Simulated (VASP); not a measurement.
# ZnIr (P-6m2) in VASP: settings compared

ZnIr is run at these levels: BLYP, PBEsol, LDA; tasks: single point.

Everything below comes from runs of VASP 6.6.1. Logs are shortened: lines on timing, memory, paths and dates and some standing lists are left out, and cuts for length are marked.

### 1 The cell of the first run

Symmetry: P-6m2, No. 187, hexagonal system. The conventional cell has a = 2.777 Å, b = 2.777 Å, c = 4.164 Å, α = 90.00°, β = 90.00°, γ = 120.00°. Zn (site symmetry -6m2) has 6 Ir at 2.63 Å and 6 Zn at 2.78 Å within 3.5 Å. Within 3.5 Å of Ir (site symmetry -6m2) lie 6 Zn at 2.63 Å and 6 Ir at 2.78 Å.

### 2 Single point, BLYP

File INCAR:

```
PREC = Accurate
ENCUT = 520
EDIFF = 1E-6
ISMEAR = 1
SIGMA = 0.1
LREAL = False
LASPH = True
NELM = 80
ALGO = Normal
ISIF = 2
LWAVE = False
LCHARG = False
GGA = B5
ALDAX = 1.0
AGGAX = 1.0
AGGAC = 1.0
ALDAC = 0.0
NBANDS = 18
```

File KPOINTS:

```
Automatic mesh
0
Gamma
  12 12 7
```

File POSCAR:

```
ZnIr
1.0
    2.7771790000      0.0000000000      0.0000000000
   -1.3885895000      2.4051075649      0.0000000000
    0.0000000000      0.0000000000      4.1638620000
Zn Ir
1 1
Direct
    0.6666666667      0.3333333333      0.5000000000
    0.0000000000      0.0000000000      0.0000000000
```

Potentials or basis: VASP PAW PBE potentials, release 64 (Zn, Ir).

Launch:

```
> cat potpaw_PBE.64/Zn/POTCAR potpaw_PBE.64/Ir/POTCAR > POTCAR
> mpirun -np 1 vasp_std > vasp.out
```

OUTCAR:

```text
PREC = Accurate
   ENCUT = 520
   EDIFF = 1E-6
   ISMEAR = 1
   LREAL = False
   LASPH = True
   NELM = 80
   ISIF = 2
   GGA = B5

 ion  position               nearest neighbor table
   1  0.667  0.333  0.500-   2 2.63   2 2.63   2 2.63   2 2.63   2 2.63   2 2.63
   2  0.000  0.000  0.000-   1 2.63   1 2.63   1 2.63   1 2.63   1 2.63   1 2.63

  LATTYP: Found a hexagonal cell.
 ALAT       =     2.7771790000
 C/A-ratio  =     1.4993135120

  Lattice vectors:

 A1 = (   2.7771790000,   0.0000000000,   0.0000000000)
 A2 = (  -1.3885895000,   2.4051075649,   0.0000000000)
 A3 = (   0.0000000000,   0.0000000000,   4.1638620000)

Analysis of symmetry for initial positions (statically):
=====================================================================
 Subroutine PRICEL returns:
 Original cell was already a primitive cell.

 Routine SETGRP: Setting up the symmetry group for a
 hexagonal supercell.

 Subroutine GETGRP returns: Found 12 space group operations
 (whereof 12 operations were pure point group operations)
 out of a pool of 24 trial point group operations.

The static configuration has the point symmetry D_3h.

Analysis of symmetry for dynamics (positions and initial velocities):
=====================================================================
 Subroutine PRICEL returns:
 Original cell was already a primitive cell.

 Routine SETGRP: Setting up the symmetry group for a
 hexagonal supercell.

 Subroutine GETGRP returns: Found 12 space group operations
 (whereof 12 operations were pure point group operations)
 out of a pool of 24 trial point group operations.

The dynamic configuration has the point symmetry D_3h.

 Subroutine INISYM returns: Found 12 space group operations
 (whereof 12 operations are pure point group operations),
 and found     1 'primitive' translations

----------------------------------------------------------------------------------------

                                     Primitive cell

  volume of cell :      27.8122

  direct lattice vectors                    reciprocal lattice vectors
     2.777179000  0.000000000  0.000000000     0.360077618  0.207890910  0.000000000
    -1.388589500  2.405107565  0.000000000     0.000000000  0.415781820  0.000000000
     0.000000000  0.000000000  4.163862000     0.000000000  0.000000000  0.240161658

  length of vectors
     2.777179000  2.777179000  4.163862000     0.415781820  0.415781820  0.240161658

  position of ions in fractional coordinates (direct lattice)
     0.666666667  0.333333333  0.500000000
     0.000000000  0.000000000  0.000000000

  ion indices of the primitive-cell ions
   primitive index   ion index
                 1           1
                 2           2

----------------------------------------------------------------------------------------

 KPOINTS: Automatic mesh

Automatic generation of k-mesh.
 Grid dimensions read from file:
 generate k-points for:   12   12    7

 Generating k-lattice:

  Cartesian coordinates                     Fractional coordinates (reciprocal lattice)
     0.030006468  0.017324242  0.000000000     0.083333333  0.000000000  0.000000000
     0.000000000  0.034648485  0.000000000     0.000000000  0.083333333  0.000000000
     0.000000000  0.000000000  0.034308808     0.000000000  0.000000000  0.142857143

  Length of vectors
     0.034648485  0.034648485  0.034308808

  Shift w.r.t. Gamma in fractional coordinates (k-lattice)
     0.000000000  0.000000000  0.000000000

 Subroutine IBZKPT returns following result:
 ===========================================

 Found     76 irreducible k-points:

 Following reciprocal coordinates:
            Coordinates               Weight
  0.000000  0.000000  0.000000      1.000000
  0.083333  0.000000  0.000000      6.000000
  0.166667  0.000000  0.000000      6.000000
  0.250000 -0.000000  0.000000      6.000000
  0.333333 -0.000000  0.000000      6.000000
  0.416667 -0.000000  0.000000      6.000000
[... 16 lines left out ...]
  0.250000 -0.000000  0.142857     12.000000
  0.333333 -0.000000  0.142857     12.000000
 [... further k-points ...]
   k-points           NKPTS =     76   k-points in BZ     NKDIM =     76   number of bands    NBANDS=     18
   number of dos      NEDOS =    301   number of ions     NIONS =      2
   total plane-waves  NPLWV =  18432
   dimension x,y,z NGX =    24 NGY =   24 NGZ =   32
   dimension x,y,z NGXF=    48 NGYF=   48 NGZF=   64
   ions per type =               1   1
   NGX,Y,Z   is equivalent  to a cutoff of  14.37, 14.37, 12.78 a.u.
   NGXF,Y,Z  is equivalent  to a cutoff of  28.73, 28.73, 25.55 a.u.
 SYSTEM =  unknown system
   PREC   = accura    normal or accurate (medium, high low for compatibility)
   ISTART =      0    job   : 0-new  1-cont  2-samecut
   ICHARG =      2    charge: 1-file 2-atom 10-const
   ISPIN  =      1    spin polarized calculation?
   LNONCOLLINEAR =      F non collinear calculations
   LSORBIT =      F    spin-orbit coupling
   LASPH  =      T    aspherical Exc in radial PAW
   ENCUT  =  520.0 eV  38.22 Ry    6.18 a.u.   5.16  5.16  7.74*2*pi/ulx,y,z
   NELM   =     80;   NELMIN=  2; NELMDL= -5     # of ELM steps
   EDIFF  = 0.1E-05   stopping-criterion for ELM
   LREAL  =      F    real-space projection
   EDIFFG = 0.1E-04   stopping-criterion for IOM
   NSW    =      0    number of steps for IOM
   IBRION =     -1    ionic relax: 0-MD 1-quasi-New 2-CG
   NFREE  =      0    steps in history (QN), initial steepest desc. (CG)
   ISIF   =      2    stress and relaxation
   ISYM   =      2    0-nonsym 1-usesym 2-fastsym
   POTIM  = 0.5000    time-step for ionic-motion
   TEBEG  =    0.0;   TEEND  =   0.0 temperature during run
   PSTRESS=    0.0 pullay stress
   NELECT =      21.0000    total number of electrons
   NUPDOWN=      -1.0000    fix difference up-down
   EMIN   =  10.00;   EMAX   =-10.00  energy-range for DOS
   EFERMI =   0.00;   METHOD = LEGACY
   ISMEAR =     1;   SIGMA  =   0.10  broadening in eV -4-tet -1-fermi 0-gaus
   EFERMI_NEDOS =   21; number of points for ismear=-14 and -15
   IALGO  =     38    algorithm
   IMIX   =      4    mixing-type and parameters
     AMIX     =   0.40;   BMIX     =  1.00
     AMIX_MAG =   1.60;   BMIX_MAG =  1.00
  volume/ion in A,a.u.               =      13.91        93.84
  Fermi-wavevector in a.u.,A,eV,Ry     =   1.490744  2.817097 30.236462  2.222317
  Thomas-Fermi vector in A             =   2.603487
   LORBIT       =      0    0 simple, 1 ext, 2 COOP (PROOUT), +10 PAW based schemes
   GGA     = B5    functional components
   LHFCALC =     F    Hartree Fock is set to
   AEXX    =    0.0000 exact exchange contribution
   IVDW    =     0    specifies the selected vdW correction
   LEPSILON=     F    determine dielectric tensor
   LRPA    =     F    only Hartree local field effects (RPA)
 non-spin polarized calculation
 Methfessel and Paxton  Order N= 1 SIGMA  =   0.10
  energy-cutoff  :      520.00
  volume of cell :       27.81
 maximum number of plane-waves:       761
 NGX is ok and might be reduce to    24
   NGX = 11   NGY = 11   NGZ = 15

 number of electron      20.9999992 magnetization

 Free energy of the ion-electron system (eV)
  ---------------------------------------------------
  ext. energy  EPLUGINS =         0.00000000
  ---------------------------------------------------
  free energy    TOTEN  =        -8.05863835 eV

  energy without entropy =       -8.05810021  energy(sigma->0) =       -8.05845897

 E-fermi :   7.0186     XC(G=0): -12.4353

 val. band max:        7.0172894311   @ k =   0.2500   0.0833   0.2857
 cond. band min:       7.0212017542   @ k =   0.2500   0.1667   0.4286
 fundamental gap:      0.0039123231
 Fermi energy:         7.0186406909

 k-point     1 :       0.0000    0.0000    0.0000
  band No.  band energies     occupation
      1      -3.3548      2.00000
      2      -0.9712      2.00000
      3      -0.2966      2.00000
      4      -0.2966      2.00000
      5       0.0487      2.00000
      6       0.0487      2.00000
[... 10 lines left out ...]
     17      26.6891      0.00000
     18      26.6891      0.00000

 k-point     2 :       0.0833    0.0000    0.0000
  band No.  band energies     occupation
      1      -3.1374      2.00000
      2      -0.9025      2.00000
      3      -0.3224      2.00000
      4      -0.2569      2.00000
      5       0.0070      2.00000
      6       0.0339      2.00000
[... 10 lines left out ...]
     17      26.3941      0.00000
     18      27.5619      0.00000

 k-point     3 :       0.1667    0.0000    0.0000
  band No.  band energies     occupation
      1      -2.5181      2.00000
      2      -0.7564      2.00000
      3      -0.3639      2.00000
      4      -0.1468      2.00000
      5      -0.1104      2.00000
      6      -0.0067      2.00000
[... 10 lines left out ...]
     17      25.2837      0.00000
     18      26.6562      0.00000

 k-point     4 :       0.2500   -0.0000    0.0000
  band No.  band energies     occupation
      1      -1.6346      2.00000
      2      -0.6918      2.00000
      3      -0.2786      2.00000
      4      -0.2616      2.00000
      5      -0.0625      2.00000
      6       0.0077      2.00000
[... 10 lines left out ...]
     17      23.6914      0.00000
     18      26.0343      0.00000

 k-point     5 :       0.3333   -0.0000    0.0000
  band No.  band energies     occupation
      1      -1.0153      2.00000
      2      -0.6434      2.00000
      3      -0.4558      2.00000
      4      -0.1185      2.00000
      5       0.1673      2.00000
      6       0.2710      2.00000
[... 10 lines left out ...]
     17      22.6668      0.00000
     18      23.7585      0.00000

 k-point     6 :       0.4167   -0.0000    0.0000
  band No.  band energies     occupation
      1      -0.9797      2.00000
      2      -0.5907      2.00000
      3      -0.5353      2.00000
      4      -0.1596      2.00000
      5       0.2877      2.00000
      6       1.1015      2.00000
[... 10 lines left out ...]
     17      20.9022      0.00000
     18      23.6090      0.00000

 k-point     7 :       0.5000   -0.0000    0.0000
  band No.  band energies     occupation
      1      -0.9985      2.00000
      2      -0.6411      2.00000
      3      -0.5098      2.00000
      4      -0.1746      2.00000
      5       0.3326      2.00000
      6       1.3713      2.00000
[... 10 lines left out ...]
     17      20.5015      0.00000
     18      23.5729      0.00000

 k-point     8 :       0.0833    0.0833    0.0000
  band No.  band energies     occupation
      1      -2.7177      2.00000
      2      -0.7907      2.00000
      3      -0.3709      2.00000
      4      -0.1721      2.00000
      5      -0.0703      2.00000
      6       0.0036      2.00000
[... 10 lines left out ...]
     17      25.8959      0.00000
     18      26.8713      0.00000
[... 229 lines left out ...]
     17      19.1990      0.00000
     18      19.8718      0.00000

 k-point    20 :       0.0000    0.0000    0.1429
  band No.  band energies     occupation
      1      -3.1333      2.00000
      2      -0.9452      2.00000
      3      -0.3062      2.00000
      4      -0.3062      2.00000
      5       0.0461      2.00000
      6       0.0461      2.00000
[... 10 lines left out ...]
     17      25.9254      0.00000
     18      26.5403      0.00000

 k-point    21 :       0.0833    0.0000    0.1429
  band No.  band energies     occupation
      1      -2.9193      2.00000
      2      -0.8738      2.00000
      3      -0.3305      2.00000
      4      -0.2667      2.00000
      5       0.0039      2.00000
      6       0.0343      2.00000
[... 10 lines left out ...]
     17      25.2805      0.00000
     18      27.3951      0.00000

 k-point    22 :       0.1667    0.0000    0.1429
  band No.  band energies     occupation
      1      -2.3162      2.00000
      2      -0.7242      2.00000
      3      -0.3678      2.00000
      4      -0.1580      2.00000
      5      -0.1096      2.00000
      6       0.0026      2.00000
[... 10 lines left out ...]
     17      24.3920      0.00000
     18      27.1844      0.00000

 k-point    23 :       0.2500   -0.0000    0.1429
  band No.  band energies     occupation
      1      -1.4938      2.00000
      2      -0.6616      2.00000
      3      -0.2962      2.00000
      4      -0.2041      2.00000
      5      -0.0595      2.00000
      6       0.0127      2.00000
[... 10 lines left out ...]
     17      23.6794      0.00000
     18      26.4351      0.00000

 k-point    24 :       0.3333   -0.0000    0.1429
  band No.  band energies     occupation
      1      -1.0189      2.00000
      2      -0.6707      2.00000
      3      -0.3492      2.00000
      4      -0.0991      2.00000
      5       0.1657      2.00000
      6       0.3600      2.00000
[... 10 lines left out ...]
     17      22.9247      0.00000
     18      24.1740      0.00000

 [... further k-points ...]

------------------------ aborting loop because EDIFF is reached ----------------------------------------

  FORCE on cell =-STRESS in cart. coord.  units (eV):
  Direction    XX          YY          ZZ          XY          YZ          ZX
  --------------------------------------------------------------------------------------
  -------------------------------------------------------------------------------------
  Total        3.2416817      3.2416817      2.9063624     -0.0000000     -0.0000000      0.0000000
  in kB      186.7438261    186.7438261    167.4270598     -0.0000000     -0.0000000      0.0000000
  external PRESSURE =     180.3049040 kB  Pullay stress =       0.0000000 kB

 VOLUME and BASIS-vectors are now :
 -----------------------------------------------------------------------------
  energy-cutoff  :      520.00
  volume of cell :       27.81
      direct lattice vectors                 reciprocal lattice vectors
     2.777179000  0.000000000  0.000000000     0.360077618  0.207890910  0.000000000
    -1.388589500  2.405107565  0.000000000     0.000000000  0.415781820  0.000000000
     0.000000000  0.000000000  4.163862000     0.000000000  0.000000000  0.240161658

 POSITION                                       TOTAL-FORCE (eV/Angst)
 -----------------------------------------------------------------------------------
      1.38859      0.80170      2.08193         0.000000     -0.000000      0.000000
      0.00000      0.00000      0.00000        -0.000000      0.000000      0.000000
 -----------------------------------------------------------------------------------
    total drift:                                0.000000     -0.000000      0.000000

  FREE ENERGIE OF THE ION-ELECTRON SYSTEM (eV)
  ---------------------------------------------------
  free  energy   TOTEN  =        -8.0586383496 eV

  energy  without entropy=       -8.0581002133  energy(sigma->0) =       -8.05845897
```

Wall time 60 s (1 thread of AMD EPYC 7R13, shared host); peak memory 0.15 GiB.

What came out:

```
Free energy            : -8.0586 eV
Pressure               : 18.0 GPa
Band gap on the k mesh : zero (an odd number of electrons rules out a gap without spin polarisation)
```

Levels at points of the mesh, in eV from the Fermi level:
```
           k point  band 8  band 9  band 10  band 11  band 12  band 13
(0.00, 0.00, 0.00)   -2.62   -2.62    -0.46    -0.06    -0.06     5.56
(0.50, 0.00, 0.00)   -3.68   -1.89    -0.62     1.47     3.72     7.25
```

Caveat: the cell stands under pressure; the PAW data sets were made with another functional, which shifts forces and pressure a little; spin-orbit coupling is left out, which moves the levels of the heavy elements.

(Continued in part 2 of 2.)
